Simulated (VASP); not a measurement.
# Au5C in VASP: single point with PBEsol

Aim: the single point of Au5C with PBEsol.

Everything below comes from runs of VASP 6.6.1. Logs are shortened: lines on timing, memory, paths and dates and some standing lists are left out, and cuts for length are marked.

## Step 1: The cell of the first run

The cell holds a slab with vacuum, 6 atoms: a = 2.865 Å, b = 2.865 Å, c = 28.581 Å, α = 90.00°, β = 90.00°, γ = 120.00°.

## Step 2: Single point, PBEsol

Input file INCAR:

```
SYSTEM = Au5C
PREC = Accurate
ENCUT = 520
EDIFF = 1E-7
ISMEAR = 0
SIGMA = 0.1
LREAL = .FALSE.
LASPH = .TRUE.
NELM = 60
ALGO = Normal
ISIF = 2
LWAVE = .FALSE.
LCHARG = .TRUE.
LDIPOL = .TRUE.
IDIPOL = 3
DIPOL = 0.5 0.5 0.505
GGA = PS
LELF = .TRUE.
LVHAR = .TRUE.
LVACPOTAV = .TRUE.
NBANDS = 38
```

Input file KPOINTS:

```
regular mesh
0
G
  12 12 1
  0 0 0
```

Input file POSCAR:

```
Au5C
1.0
    2.8651901163      0.0000000000      0.0000000000
   -1.4325950582      2.4813274274      0.0000000000
    0.0000000000      0.0000000000     28.5811560454
Au C
5 1
Direct
    0.3333333333      0.6666666667      0.2973987472
    0.6666666667      0.3333333333      0.3812053296
    0.3333333333      0.6666666667      0.4648741410
    0.6666666667      0.3333333333      0.5487183298
    0.3333333333      0.6666666667      0.6343640651
    0.3333333333      0.6666666667      0.7024542993
```

Potentials or basis: VASP PAW PBE potentials, release 64 (Au, C).

Launch:

```sh
$ cat potpaw_PBE.64/Au/POTCAR potpaw_PBE.64/C/POTCAR > POTCAR
$ mpirun -np 1 vasp_std > vasp.out
```

OUTCAR:

```text
SYSTEM = Au5C
   PREC = Accurate
   ENCUT = 520
   EDIFF = 1E-7
   ISMEAR = 0
   LREAL = .FALSE.
   LASPH = .TRUE.
   NELM = 60
   ISIF = 2
   GGA = PS

 ion  position               nearest neighbor table
   1  0.333  0.667  0.297-   2 2.91   2 2.91   2 2.91
   2  0.667  0.333  0.381-   3 2.91   3 2.91   3 2.91   1 2.91   1 2.91   1 2.91
   3  0.333  0.667  0.465-   2 2.91   2 2.91   2 2.91   4 2.91   4 2.91   4 2.91
   4  0.667  0.333  0.549-   3 2.91   3 2.91   3 2.91   5 2.95   5 2.95   5 2.95
   5  0.333  0.667  0.634-   6 1.95   4 2.95   4 2.95   4 2.95
   6  0.333  0.667  0.702-   5 1.95

  LATTYP: Found a hexagonal cell.
 ALAT       =     2.8651901163
 C/A-ratio  =     9.9753087527

  Lattice vectors:

 A1 = (   2.8651901163,   0.0000000000,   0.0000000000)
 A2 = (  -1.4325950582,   2.4813274274,   0.0000000000)
 A3 = (   0.0000000000,   0.0000000000,  28.5811560454)

Analysis of symmetry for initial positions (statically):
=====================================================================
 Subroutine PRICEL returns:
 Original cell was already a primitive cell.

 Routine SETGRP: Setting up the symmetry group for a
 hexagonal supercell.

 Subroutine GETGRP returns: Found  6 space group operations
 (whereof  6 operations were pure point group operations)
 out of a pool of 24 trial point group operations.

The static configuration has the point symmetry C_3v.

Analysis of symmetry for dynamics (positions and initial velocities):
=====================================================================
 Subroutine PRICEL returns:
 Original cell was already a primitive cell.

 Routine SETGRP: Setting up the symmetry group for a
 hexagonal supercell.

 Subroutine GETGRP returns: Found  6 space group operations
 (whereof  6 operations were pure point group operations)
 out of a pool of 24 trial point group operations.

The dynamic configuration has the point symmetry C_3v.

 Subroutine INISYM returns: Found  6 space group operations
 (whereof  6 operations are pure point group operations),
 and found     1 'primitive' translations

----------------------------------------------------------------------------------------

                                     Primitive cell

  volume of cell :     203.1970

  direct lattice vectors                    reciprocal lattice vectors
     2.865190116  0.000000000  0.000000000     0.349016979  0.201505047  0.000000000
    -1.432595058  2.481327427  0.000000000     0.000000000  0.403010094  0.000000000
     0.000000000  0.000000000 28.581156045     0.000000000  0.000000000  0.034988088

  length of vectors
     2.865190116  2.865190116 28.581156045     0.403010094  0.403010094  0.034988088

  position of ions in fractional coordinates (direct lattice)
     0.333333333  0.666666667  0.297398747
     0.666666667  0.333333333  0.381205330
     0.333333333  0.666666667  0.464874141
     0.666666667  0.333333333  0.548718330
     0.333333333  0.666666667  0.634364065
     0.333333333  0.666666667  0.702454299

  ion indices of the primitive-cell ions
   primitive index   ion index
                 1           1
                 2           2
                 3           3
                 4           4
                 5           5
                 6           6

----------------------------------------------------------------------------------------

 KPOINTS: regular mesh

Automatic generation of k-mesh.
 Grid dimensions read from file:
 generate k-points for:   12   12    1

 Generating k-lattice:

  Cartesian coordinates                     Fractional coordinates (reciprocal lattice)
     0.029084748  0.016792087  0.000000000     0.083333333 -0.000000000  0.000000000
     0.000000000  0.033584175  0.000000000     0.000000000  0.083333333  0.000000000
     0.000000000  0.000000000  0.034988088     0.000000000  0.000000000  1.000000000

  Length of vectors
     0.033584175  0.033584175  0.034988088

  Shift w.r.t. Gamma in fractional coordinates (k-lattice)
     0.000000000  0.000000000  0.000000000

 Subroutine IBZKPT returns following result:
 ===========================================

 Found     19 irreducible k-points:

 Following reciprocal coordinates:
            Coordinates               Weight
  0.000000  0.000000  0.000000      1.000000
  0.083333  0.000000  0.000000      6.000000
  0.166667  0.000000  0.000000      6.000000
  0.250000  0.000000  0.000000      6.000000
  0.333333  0.000000  0.000000      6.000000
  0.416667 -0.000000  0.000000      6.000000
[... 11 lines left out ...]
  0.333333  0.250000  0.000000     12.000000
  0.333333  0.333333  0.000000      2.000000
   k-points           NKPTS =     19   k-points in BZ     NKDIM =     19   number of bands    NBANDS=     38
   number of dos      NEDOS =    301   number of ions     NIONS =      6
   total plane-waves  NPLWV = 124416
   dimension x,y,z NGX =    24 NGY =   24 NGZ =  216
   dimension x,y,z NGXF=    48 NGYF=   48 NGZF=  432
   ions per type =               5   1
   NGX,Y,Z   is equivalent  to a cutoff of  13.93, 13.93, 12.56 a.u.
   NGXF,Y,Z  is equivalent  to a cutoff of  27.85, 27.85, 25.13 a.u.
 SYSTEM =  Au5C
   PREC   = accura    normal or accurate (medium, high low for compatibility)
   ISTART =      0    job   : 0-new  1-cont  2-samecut
   ICHARG =      2    charge: 1-file 2-atom 10-const
   ISPIN  =      1    spin polarized calculation?
   LNONCOLLINEAR =      F non collinear calculations
   LSORBIT =      F    spin-orbit coupling
   LASPH  =      T    aspherical Exc in radial PAW
   ENCUT  =  520.0 eV  38.22 Ry    6.18 a.u.   5.33  5.33 53.14*2*pi/ulx,y,z
   NELM   =     60;   NELMIN=  2; NELMDL= -5     # of ELM steps
   EDIFF  = 0.1E-06   stopping-criterion for ELM
   LREAL  =      F    real-space projection
   EDIFFG = 0.1E-05   stopping-criterion for IOM
   NSW    =      0    number of steps for IOM
   IBRION =     -1    ionic relax: 0-MD 1-quasi-New 2-CG
   NFREE  =      0    steps in history (QN), initial steepest desc. (CG)
   ISIF   =      2    stress and relaxation
   ISYM   =      2    0-nonsym 1-usesym 2-fastsym
   POTIM  = 0.5000    time-step for ionic-motion
   TEBEG  =    0.0;   TEEND  =   0.0 temperature during run
   PSTRESS=    0.0 pullay stress
   NELECT =      59.0000    total number of electrons
   NUPDOWN=      -1.0000    fix difference up-down
   EMIN   =  10.00;   EMAX   =-10.00  energy-range for DOS
   EFERMI =   0.00;   METHOD = LEGACY
   ISMEAR =     0;   SIGMA  =   0.10  broadening in eV -4-tet -1-fermi 0-gaus
   EFERMI_NEDOS =   21; number of points for ismear=-14 and -15
   IALGO  =     38    algorithm
   IMIX   =      4    mixing-type and parameters
     AMIX     =   0.40;   BMIX     =  1.00
     AMIX_MAG =   1.60;   BMIX_MAG =  1.00
  volume/ion in A,a.u.               =      33.87       228.54
  Fermi-wavevector in a.u.,A,eV,Ry     =   1.084059  2.048575 15.989359  1.175185
  Thomas-Fermi vector in A             =   2.220140
   LORBIT       =      0    0 simple, 1 ext, 2 COOP (PROOUT), +10 PAW based schemes
   GGA     = PS    functional components
   LHFCALC =     F    Hartree Fock is set to
   AEXX    =    0.0000 exact exchange contribution
   IVDW    =     0    specifies the selected vdW correction
   LEPSILON=     F    determine dielectric tensor
   LRPA    =     F    only Hartree local field effects (RPA)
 non-spin polarized calculation
 Gauss-broadening in eV      SIGMA  =   0.10
  energy-cutoff  :      520.00
  volume of cell :      203.20
 maximum number of plane-waves:      5543
 NGX is ok and might be reduce to    24
   NGX = 11   NGY = 11   NGZ =107

 dipolmoment           0.000000      0.000000     -0.164051 electrons x Angstroem

 number of electron      59.0000005 magnetization

 dipolmoment           0.000000      0.000000      0.054479 electrons x Angstroem

 Free energy of the ion-electron system (eV)
  ---------------------------------------------------
  ext. energy  EPLUGINS =         0.00000000
  ---------------------------------------------------
  free energy    TOTEN  =       -23.28198855 eV

  energy without entropy =      -23.25349493  energy(sigma->0) =      -23.26774174

 E-fermi :   0.9729     XC(G=0):  -6.5377

 val. band max:        0.9000126429   @ k =   0.5000   0.0000   0.0000
 cond. band min:       0.9821108480   @ k =   0.2500   0.2500   0.0000
 fundamental gap:      0.0820982051
 Fermi energy:         0.9728665570

 k-point     1 :       0.0000    0.0000    0.0000
  band No.  band energies     occupation
      1     -11.0572      2.00000
      2      -8.6410      2.00000
      3      -7.8981      2.00000
      4      -7.2062      2.00000
      5      -6.6926      2.00000
      6      -6.3718      2.00000
[... 30 lines left out ...]
     37       7.0270      0.00000
     38       7.2989      0.00000

 k-point     2 :       0.0833    0.0000    0.0000
  band No.  band energies     occupation
      1     -10.9497      2.00000
      2      -8.4279      2.00000
      3      -7.6936      2.00000
      4      -7.0064      2.00000
      5      -6.4954      2.00000
      6      -6.1752      2.00000
[... 30 lines left out ...]
     37       7.1750      0.00000
     38       7.4659      0.00000

 k-point     3 :       0.1667    0.0000    0.0000
  band No.  band energies     occupation
      1     -10.6459      2.00000
      2      -7.8279      2.00000
      3      -7.1361      2.00000
      4      -6.4827      2.00000
      5      -5.9935      2.00000
      6      -5.6728      2.00000
[... 30 lines left out ...]
     37       7.6176      0.00000
     38       7.9616      0.00000

 k-point     4 :       0.2500    0.0000    0.0000
  band No.  band energies     occupation
      1     -10.1980      2.00000
      2      -7.0052      2.00000
      3      -6.4775      2.00000
      4      -5.9965      2.00000
      5      -5.5935      2.00000
      6      -5.2957      2.00000
[... 30 lines left out ...]
     37       8.3258      0.00000
     38       8.7649      0.00000
[... 498 lines left out ...]
      4      -5.2291      2.00000
      5      -5.0648      2.00000
      6      -4.9153      2.00000
[... 30 lines left out ...]
     37       7.3973      0.00000
     38       7.7912      0.00000

 k-point    18 :       0.3333    0.2500    0.0000
  band No.  band energies     occupation
      1      -8.8858      2.00000
      2      -5.7157      2.00000
      3      -5.3440      2.00000
      4      -5.1465      2.00000
      5      -5.0143      2.00000
      6      -4.8639      2.00000
[... 30 lines left out ...]
     37       6.3405      0.00000
     38       6.9523      0.00000

 k-point    19 :       0.3333    0.3333    0.0000
  band No.  band energies     occupation
      1      -8.8024      2.00000
      2      -5.4413      2.00000
      3      -5.3941      2.00000
      4      -4.9344      2.00000
      5      -4.8953      2.00000
      6      -4.7966      2.00000
[... 30 lines left out ...]
     37       6.1098      0.00000
     38       7.3241      0.00000

------------------------ aborting loop because EDIFF is reached ----------------------------------------

  FORCE on cell =-STRESS in cart. coord.  units (eV):
  Direction    XX          YY          ZZ          XY          YZ          ZX
  --------------------------------------------------------------------------------------
  -------------------------------------------------------------------------------------
  Total       -3.1830524     -3.1830524      0.2061434      0.0000000      0.0000000      0.0000000
  in kB      -25.0978812    -25.0978812      1.6254094      0.0000000      0.0000000      0.0000000
  external PRESSURE =     -16.1901177 kB  Pullay stress =       0.0000000 kB

 VOLUME and BASIS-vectors are now :
 -----------------------------------------------------------------------------
  energy-cutoff  :      520.00
  volume of cell :      203.20
      direct lattice vectors                 reciprocal lattice vectors
     2.865190116  0.000000000  0.000000000     0.349016979  0.201505047  0.000000000
    -1.432595058  2.481327427  0.000000000     0.000000000  0.403010094  0.000000000
     0.000000000  0.000000000 28.581156045     0.000000000  0.000000000  0.034988088

 POSITION                                       TOTAL-FORCE (eV/Angst)
 -----------------------------------------------------------------------------------
     -0.00000      1.65422      8.50000        -0.000000      0.000000     -0.093080
      1.43260      0.82711     10.89529        -0.000000      0.000000      0.104591
     -0.00000      1.65422     13.28664         0.000000     -0.000000     -0.007815
      1.43260      0.82711     15.68300         0.000000     -0.000000      0.004211
     -0.00000      1.65422     18.13086         0.000000     -0.000000     -0.063191
     -0.00000      1.65422     20.07696        -0.000000      0.000000      0.055284
 -----------------------------------------------------------------------------------
    total drift:                                0.000000     -0.000000     -0.000124

  FREE ENERGIE OF THE ION-ELECTRON SYSTEM (eV)
  ---------------------------------------------------
  free  energy   TOTEN  =       -23.2819885507 eV

  energy  without entropy=      -23.2534949280  energy(sigma->0) =      -23.26774174

 vacuum level on the upper side and lower side of the slab         7.581         6.194
```

Wall time 3.9 min (1 thread of Intel Xeon Platinum 8488C (Sapphire Rapids), shared host); peak memory 0.4 GiB.

What came out:

* Free energy: -23.2820 eV
* Largest force: 0.105 eV/Å
* Band gap on the k mesh: zero (an odd number of electrons rules out a gap without spin polarisation)

Forces on the atoms (eV/Å):
```
Au   0.000  0.000 -0.093
Au   0.000  0.000  0.105
Au   0.000  0.000 -0.008
Au   0.000  0.000  0.004
Au   0.000  0.000 -0.063
C    0.000  0.000  0.055
```

Caveat: the PAW data sets were made with another functional, which shifts forces and pressure a little; spin-orbit coupling is left out, which moves the levels of the heavy elements.

The gap in the log of VASP goes by the Fermi energy; the results here count the filled bands.